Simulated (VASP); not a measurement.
# Lattice of YNiC2 across functionals and dispersion corrections, part 5 of 8

Aim: relax YNiC2 at several levels and hold each cell against experiment. The start is a computed cell from the Materials Project.

VASP 6.6.1, plane waves and PAW; the level of theory is named at each step.

Still holding for the runs below: The k-mesh is coarse for a metal.

So far. Step 5 (Magnetic order: antiferromagnetic, q = (1/2, 1/2, 0)): The energy lies -0.3 meV an atom from the first pattern, a difference of sampling, since both runs hold the same state. The moments fall under 0.1 μB, and the mesh shows no gap. Step 6 (The orders side by side): All patterns lost their moments. Runs that ended non-magnetic differ by up to 1.2 meV an atom among themselves, which is the error from the unlike meshes of the cells. The session goes on with moments started at or near zero.

## Step 7: Relaxation with LDA

This step: LDA, zero-moment start; plane waves and PAW (Y_sv, Ni, C) (VASP 6.6.1).

System of this step: YNiC2. Symmetry: Amm2, No. 38, orthorhombic system. Conventional cell: a = 3.611 Å, b = 4.486 Å, c = 5.982 Å, α = 90.00°, β = 90.00°, γ = 90.00°. Y has 8 C at 2.64 to 2.67 Å and 6 Ni at 2.95 Å nearest. Ni has 4 C at 1.93 to 1.98 Å and 6 Y at 2.95 Å nearest. C has 1 C at 1.37 Å and 2 Ni at 1.93 to 1.98 Å and 4 Y at 2.64 to 2.67 Å nearest. Farther neighbours are not listed.

Properties are meant for the cell that this level of theory prefers, so cell and atoms are relaxed first (ISIF = 3) until forces and stress are small; EDIFFG sets the threshold.

INCAR

```
SYSTEM = YNiC2
PREC = Accurate
ENCUT = 560
EDIFF = 1E-06
NELM = 100
ISMEAR = -1
SIGMA = 0.05
LREAL = .FALSE.
ALGO = Normal
GGA = CA
NBANDS = 22
ISPIN = 2
MAGMOM = 0 -0 0 0
LASPH = .TRUE.
LMAXMIX = 4
LORBIT = 11
LWAVE = .FALSE.
LCHARG = .FALSE.
KPAR = 8
IBRION = 2
NSW = 60
ISIF = 3
EDIFFG = -0.01
```

POSCAR

```
YNiC2
1.0
    3.6105177600      0.0000000000      0.0000000000
    0.0000000000      2.2427958100      2.9912346600
    0.0000000000     -2.2427958100      2.9912346600
Y Ni C
1 1 2
Direct
    0.0000000000      0.0031364700      0.0031364700
    0.5000000000      0.6134320900      0.6134320900
    0.5000000000      0.4558403800      0.1505910600
    0.5000000000      0.1505910600      0.4558403800
```

KPOINTS

```
Automatic mesh
0
Gamma
6 6 6
0 0 0
```

Potentials, in the order of the species: Y_sv, Ni and C (PBE family, release 64).

Run with:

```sh
> mpirun -np 8 vasp_std
```

Log:

```text
[banner, memory and clock lines left out]
running    8 mpi-ranks, on    1 nodes
 distrk:  each k-point on    1 cores,    8 groups
 distr:  one band on    1 cores,    1 groups

 POSCAR found type information on POSCAR Y NiC
 POSCAR found :  3 types and       4 ions
 [... a notice as in an earlier step ...]

 [... a notice as in an earlier step ...]

 LDA part: xc-table for (Slater(with rela. corr.)+CA(PZ))
 , standard interpolation
 POSCAR, INCAR and KPOINTS ok, starting setup
 FFT: planning ... GRIDC
 FFT: planning ... GRID_SOFT
 FFT: planning ... GRID
 WAVECAR not read
 entering main loop
       N       E                     dE             d eps       ncg     rms          rms(c)
DAV:   1     0.177022286928E+03    0.17702E+03   -0.14618E+04  4576   0.153E+03
DAV:   2    -0.251363296132E+02   -0.20216E+03   -0.18988E+03  4914   0.345E+02
DAV:   3    -0.414127422167E+02   -0.16276E+02   -0.15765E+02  5714   0.929E+01
DAV:   4    -0.421440152435E+02   -0.73127E+00   -0.72863E+00  6292   0.181E+01
DAV:   5    -0.421677542271E+02   -0.23739E-01   -0.23725E-01  6172   0.303E+00    0.390E+01
DAV:   6    -0.494891302921E+02   -0.73214E+01   -0.20102E+02  5826   0.164E+02    0.422E+01
DAV:   7    -0.357038724932E+02    0.13785E+02   -0.31936E+01  5522   0.101E+02    0.187E+01
DAV:   8    -0.358741890118E+02   -0.17032E+00   -0.11428E+01  7384   0.397E+01    0.164E+01
DAV:   9    -0.357431553220E+02    0.13103E+00   -0.64590E+00  6086   0.316E+01    0.530E+00
DAV:  10    -0.355436600802E+02    0.19950E+00   -0.71184E-01  6730   0.119E+01    0.199E+00
DAV:  11    -0.355339657363E+02    0.96943E-02   -0.67534E-02  6882   0.259E+00    0.106E+00
DAV:  12    -0.355327447423E+02    0.12210E-02   -0.75493E-03  7236   0.884E-01    0.265E-01
DAV:  13    -0.355327426879E+02    0.20544E-05   -0.38624E-04  5566   0.149E-01    0.368E-01
DAV:  14    -0.355325398366E+02    0.20285E-03   -0.72095E-04  6496   0.344E-01    0.124E-01
DAV:  15    -0.355325349779E+02    0.48587E-05   -0.34761E-05  6362   0.411E-02    0.655E-02
DAV:  16    -0.355325367676E+02   -0.17897E-05   -0.47962E-06  5474   0.183E-02    0.567E-02
DAV:  17    -0.355325320489E+02    0.47187E-05   -0.17659E-05  4422   0.538E-02    0.658E-03
DAV:  18    -0.355325321250E+02   -0.76137E-07   -0.77914E-07  2390   0.697E-03
   1 F= -.35532532E+02 E0= -.35526104E+02  d E =-.355325E+02  mag=     0.0000
 curvature:   0.00 expect dE= 0.000E+00 dE for cont linesearch  0.000E+00
 trial: gam= 0.00000 g(F)=  0.919E-03 g(S)=  0.192E+00 ort = 0.000E+00 (trialstep = 0.100E+01)
 search vector abs. value=  0.193E+00
 bond charge predicted
       N       E                     dE             d eps       ncg     rms          rms(c)
DAV:   1    -0.380702896909E+02   -0.25378E+01   -0.34477E+01  5928   0.707E+01    0.185E+01
DAV:   2    -0.431750397462E+02   -0.51048E+01   -0.84786E+01  6008   0.128E+02    0.265E+01
DAV:   3    -0.356096798578E+02    0.75654E+01   -0.18290E+01  5260   0.897E+01    0.466E+00
DAV:   4    -0.355413917602E+02    0.68288E-01   -0.38760E+00  7268   0.202E+01    0.351E+00
DAV:   5    -0.354951884356E+02    0.46203E-01   -0.53243E-01  7092   0.801E+00    0.266E+00
DAV:   6    -0.354988276679E+02   -0.36392E-02   -0.22525E-02  5764   0.108E+00    0.260E+00
DAV:   7    -0.355116138421E+02   -0.12786E-01   -0.16623E-02  6736   0.714E-01    0.718E-01
DAV:   8    -0.355112635195E+02    0.35032E-03   -0.79987E-03  8272   0.557E-01    0.107E+00
DAV:   9    -0.355108886315E+02    0.37489E-03   -0.20019E-03  6340   0.491E-01    0.431E-01
DAV:  10    -0.355106730063E+02    0.21563E-03   -0.86593E-04  7600   0.356E-01    0.132E-01
DAV:  11    -0.355107394923E+02   -0.66486E-04   -0.44795E-04  8712   0.208E-01    0.117E-01
DAV:  12    -0.355107385199E+02    0.97248E-06   -0.42023E-05  5508   0.548E-02    0.234E-02
DAV:  13    -0.355107385060E+02    0.13897E-07   -0.32539E-06  5312   0.174E-02
   2 F= -.35510739E+02 E0= -.35504778E+02  d E =0.217936E-01  mag=    -0.0000
[... from here on, the cycles between the ionic steps are left out ...]
   3 F= -.35578602E+02 E0= -.35572450E+02  d E =-.460698E-01  mag=     0.0000
   4 F= -.35552948E+02 E0= -.35547054E+02  d E =0.256536E-01  mag=    -0.0000
   5 F= -.35585858E+02 E0= -.35579793E+02  d E =-.725651E-02  mag=     0.0000
   6 F= -.35588763E+02 E0= -.35582937E+02  d E =-.290494E-02  mag=     0.0000
   7 F= -.35588978E+02 E0= -.35583213E+02  d E =-.312005E-02  mag=    -0.0000
   8 F= -.35588982E+02 E0= -.35583230E+02  d E =-.312378E-02  mag=    -0.0000
   9 F= -.35589178E+02 E0= -.35583421E+02  d E =-.195904E-03  mag=     0.0000
  10 F= -.35589188E+02 E0= -.35583432E+02  d E =-.205598E-03  mag=     0.0000
  11 F= -.35589146E+02 E0= -.35583378E+02  d E =0.418889E-04  mag=     0.0000
  12 F= -.35589202E+02 E0= -.35583442E+02  d E =-.146053E-04  mag=     0.0000
  13 F= -.35589202E+02 E0= -.35583442E+02  d E =-.145484E-04  mag=     0.0000
  14 F= -.35589202E+02 E0= -.35583442E+02  d E =-.146062E-04  mag=    -0.0000
  15 F= -.35589202E+02 E0= -.35583442E+02  d E =-.146112E-04  mag=     0.0000
 curvature:  -0.18 expect dE=-0.259E-05 dE for cont linesearch -0.410E-09
 trial: gam= 0.12711 g(F)=  0.114E-04 g(S)=  0.289E-05 ort = 0.533E-06 (trialstep = 0.692E+00)
 search vector abs. value=  0.165E-04
 bond charge predicted
       N       E                     dE             d eps       ncg     rms          rms(c)
DAV:   1    -0.355892108234E+02   -0.84458E-05   -0.58372E-04  4600   0.194E-01    0.222E-02
DAV:   2    -0.355892113088E+02   -0.48535E-06   -0.31394E-05  5756   0.490E-02    0.132E-02
DAV:   3    -0.355892113674E+02   -0.58683E-07   -0.11878E-05  4592   0.489E-02    0.124E-02
DAV:   4    -0.355892100018E+02    0.13657E-05   -0.70985E-06  3324   0.390E-02    0.208E-03
DAV:   5    -0.355892100110E+02   -0.92159E-08   -0.37655E-07  2288   0.629E-03
  16 F= -.35589210E+02 E0= -.35583448E+02  d E =-.762409E-05  mag=     0.0000
 trial-energy change:   -0.000008  1 .order   -0.000008   -0.000010   -0.000006
 step:   1.6212(harm=  1.6212)  dis= 0.00053  next Energy=   -35.589214 (dE=-0.117E-04)
 reached required accuracy - stopping structural energy minimisation
```

It took 2.4 min on 8 MPI ranks of AMD EPYC 7R43, shared host; peak memory 2 GiB; 19 min of CPU time.

Parts of OUTCAR (step 7):

```text
   k-points           NKPTS =     52   k-points in BZ     NKDIM =     52   number of bands    NBANDS=     22

   ENCUT  =  560.0 eV  41.16 Ry    6.42 a.u.   6.97  7.21  7.21*2*pi/ulx,y,z

   NELECT =      29.0000    total number of electrons

 E-fermi :   7.0529

 spin component 1
 k-point     1 :       0.0000    0.0000    0.0000
  band No.  band energies     occupation
    ...
     10       3.3255      1.00000
     11       4.2125      1.00000
     12       4.5818      1.00000
     13       4.8386      1.00000
     14       5.7300      1.00000
     15       7.4110      0.00077
     16       7.4991      0.00013
     17       8.9422      0.00000
     18      10.7587      0.00000
     19      10.9519      0.00000
    ...

 k-point     2 :       0.1667    0.0000    0.0000
  band No.  band energies     occupation
    ...
     10       4.0622      1.00000
     11       4.1240      1.00000
     12       4.5025      1.00000
     13       4.5925      1.00000
     14       5.8724      1.00000
     15       7.1970      0.05309
     16       7.9240      0.00000
     17       8.2029      0.00000
     18       9.9579      0.00000
     19      11.6306      0.00000
    ...

  Total       -0.0052520     -0.0116716      0.0011687      0.0000000      0.0000000      0.0000000
  in kB       -0.1822490     -0.4050120      0.0405534      0.0000000      0.0000000      0.0000000
  external PRESSURE =      -0.1822359 kB  Pullay stress =       0.0000000 kB

 POSITION                                       TOTAL-FORCE (eV/Angst)
 -----------------------------------------------------------------------------------
      0.00000      0.00000      0.01773         0.000000      0.000000     -0.006364
      1.75994      0.00000      3.61450         0.000000      0.000000     -0.001559
      1.75994      0.68292      1.78449         0.000000     -0.001212      0.003962
      1.75994     -0.68292      1.78449         0.000000      0.001212      0.003962
 -----------------------------------------------------------------------------------
    total drift:                                0.000000     -0.000000     -0.000380

  FREE ENERGIE OF THE ION-ELECTRON SYSTEM (eV)
  ---------------------------------------------------
  free  energy   TOTEN  =       -35.5892100110 eV

  energy  without entropy=      -35.5776866432  energy(sigma->0) =      -35.58344833

 reached required accuracy - stopping structural energy minimisation

 magnetization (x)
# of ion       s       p       d       f       tot
--------------------------------------------------
    1       -0.000   0.000  -0.000  -0.000  -0.000
    2        0.000   0.000   0.000   0.000   0.000
    3        0.000   0.000   0.000   0.000   0.000
    4        0.000   0.000   0.000   0.000   0.000
--------------------------------------------------
tot         -0.000   0.000  -0.000  -0.000  -0.000

[... 4 parts as in an earlier step ...]

[... 11 further parts left out ...]
```

CONTCAR:

```
YNiC2
   1.00000000000000
     3.5198780130915610    0.0000000000000000    0.0000000000000000
     0.0000000000000000    2.2277443893868765    2.9440736022885274
     0.0000000000000000   -2.2277443893868765    2.9440736022885274
  Y               Ni              C
     1     1     2
Direct
     0.0000000000000000    0.0030116024221054    0.0030116024221054
     0.5000000000000000    0.6138595416207566    0.6138595416207566
     0.5000000000000000    0.4563409201626755    0.1497879357944613
     0.5000000000000000    0.1497879357944613    0.4563409201626755
```

This run allows spin, but its moments start at zero, where symmetry between the spins tends to hold them, although Ni can carry a moment. Its electron count is odd, so without a moment it is a metal by construction. The run keeps the 4 symmetry operations of its start, so it cannot find a distortion of lower symmetry.

Step by step:

| step | energy less that of the first step (eV) | largest force (eV/Å) | pressure (GPa) | volume (Å³) |
| --- | --- | --- | --- | --- |
| 1 | 0.0000 | 0.0888 | -7.60 | 48.44 |
| 2 | 0.0218 | 1.4689 | 10.53 | 44.53 |
| 3 | -0.0461 | 0.5973 | -0.17 | 46.61 |
| 4 | -0.0204 | 1.5141 | 0.96 | 45.63 |
| 5 | -0.0533 | 0.1336 | 0.02 | 46.30 |
| 6 | -0.0562 | 0.0515 | 0.04 | 46.21 |
| 7 | -0.0564 | 0.0591 | -0.05 | 46.18 |
| 8 | -0.0564 | 0.0660 | 0.00 | 46.17 |
| 9 | -0.0566 | 0.0422 | 0.05 | 46.17 |
| 10 | -0.0567 | 0.0295 | 0.03 | 46.17 |
| 11 | -0.0566 | 0.0672 | -0.09 | 46.18 |
| 12 | -0.0567 | 0.0107 | -0.06 | 46.17 |
| 13 | -0.0567 | 0.0109 | -0.01 | 46.17 |
| 14 | -0.0567 | 0.0106 | 0.02 | 46.17 |
| 15 | -0.0567 | 0.0104 | 0.00 | 46.17 |
| 16 | -0.0567 | 0.0064 | -0.02 | 46.17 |

| conventional cell, symmetrised | before | after | change |
| --- | --- | --- | --- |
| a (Å) | 3.611 | 3.520 | -2.5 % |
| b (Å) | 4.486 | 4.455 | -0.7 % |
| c (Å) | 5.982 | 5.888 | -1.6 % |
| volume (Å³/atom) | 12.11 | 11.54 | -4.7 % |

The relaxed structure:

```xyz
4
Lattice="3.5199 0.0000 0.0000 0.0000 2.2277 2.9441 0.0000 -2.2277 2.9441" Properties=species:S:1:pos:R:3 pbc="T T T"
Y     0.0000    0.0000    0.0177
Ni    1.7599    0.0000    3.6145
C     1.7599    0.6829    1.7845
C     1.7599   -0.6829    1.7845
```

This step gave:

| Property | Result |
| --- | --- |
| electrons | 29 |
| bands | 22 |
| irreducible k-points | 52 |
| symmetry operations | 4 |
| free energy (TOTEN) | -35.59 eV |
| energy at zero smearing | -35.58 eV |
| Fermi energy | 7.053 eV |
| pressure | -0.01822 GPa |
| SCF cycles over all ionic steps | 111 |

It ends with a largest force of 0.006 eV/Å and a pressure of -0.02 GPa. The conventional cell has a = 3.520, b = 4.455 and c = 5.888 Å.

[end of part 5 of 8]

[Lines on the potential files, build, host, timing and source positions are cut from VASP's logs without a mark.]

[Logs are printed without paths, hosts, clocks, repeated set-up lines and the standing remarks that a program may print on its own settings, such as how far it seeks lower states.]

[Hosts, paths, dates, database ids (printed as entryN), source tags and the programs' standing remarks are cut or masked in the printed files.]

[A measured line is paired with the nearest computed mode of its activity, which favours agreement.]

[In band tables of VASP the shares of atoms and orbitals are scaled to a sum of 1 inside the atoms' spheres.]
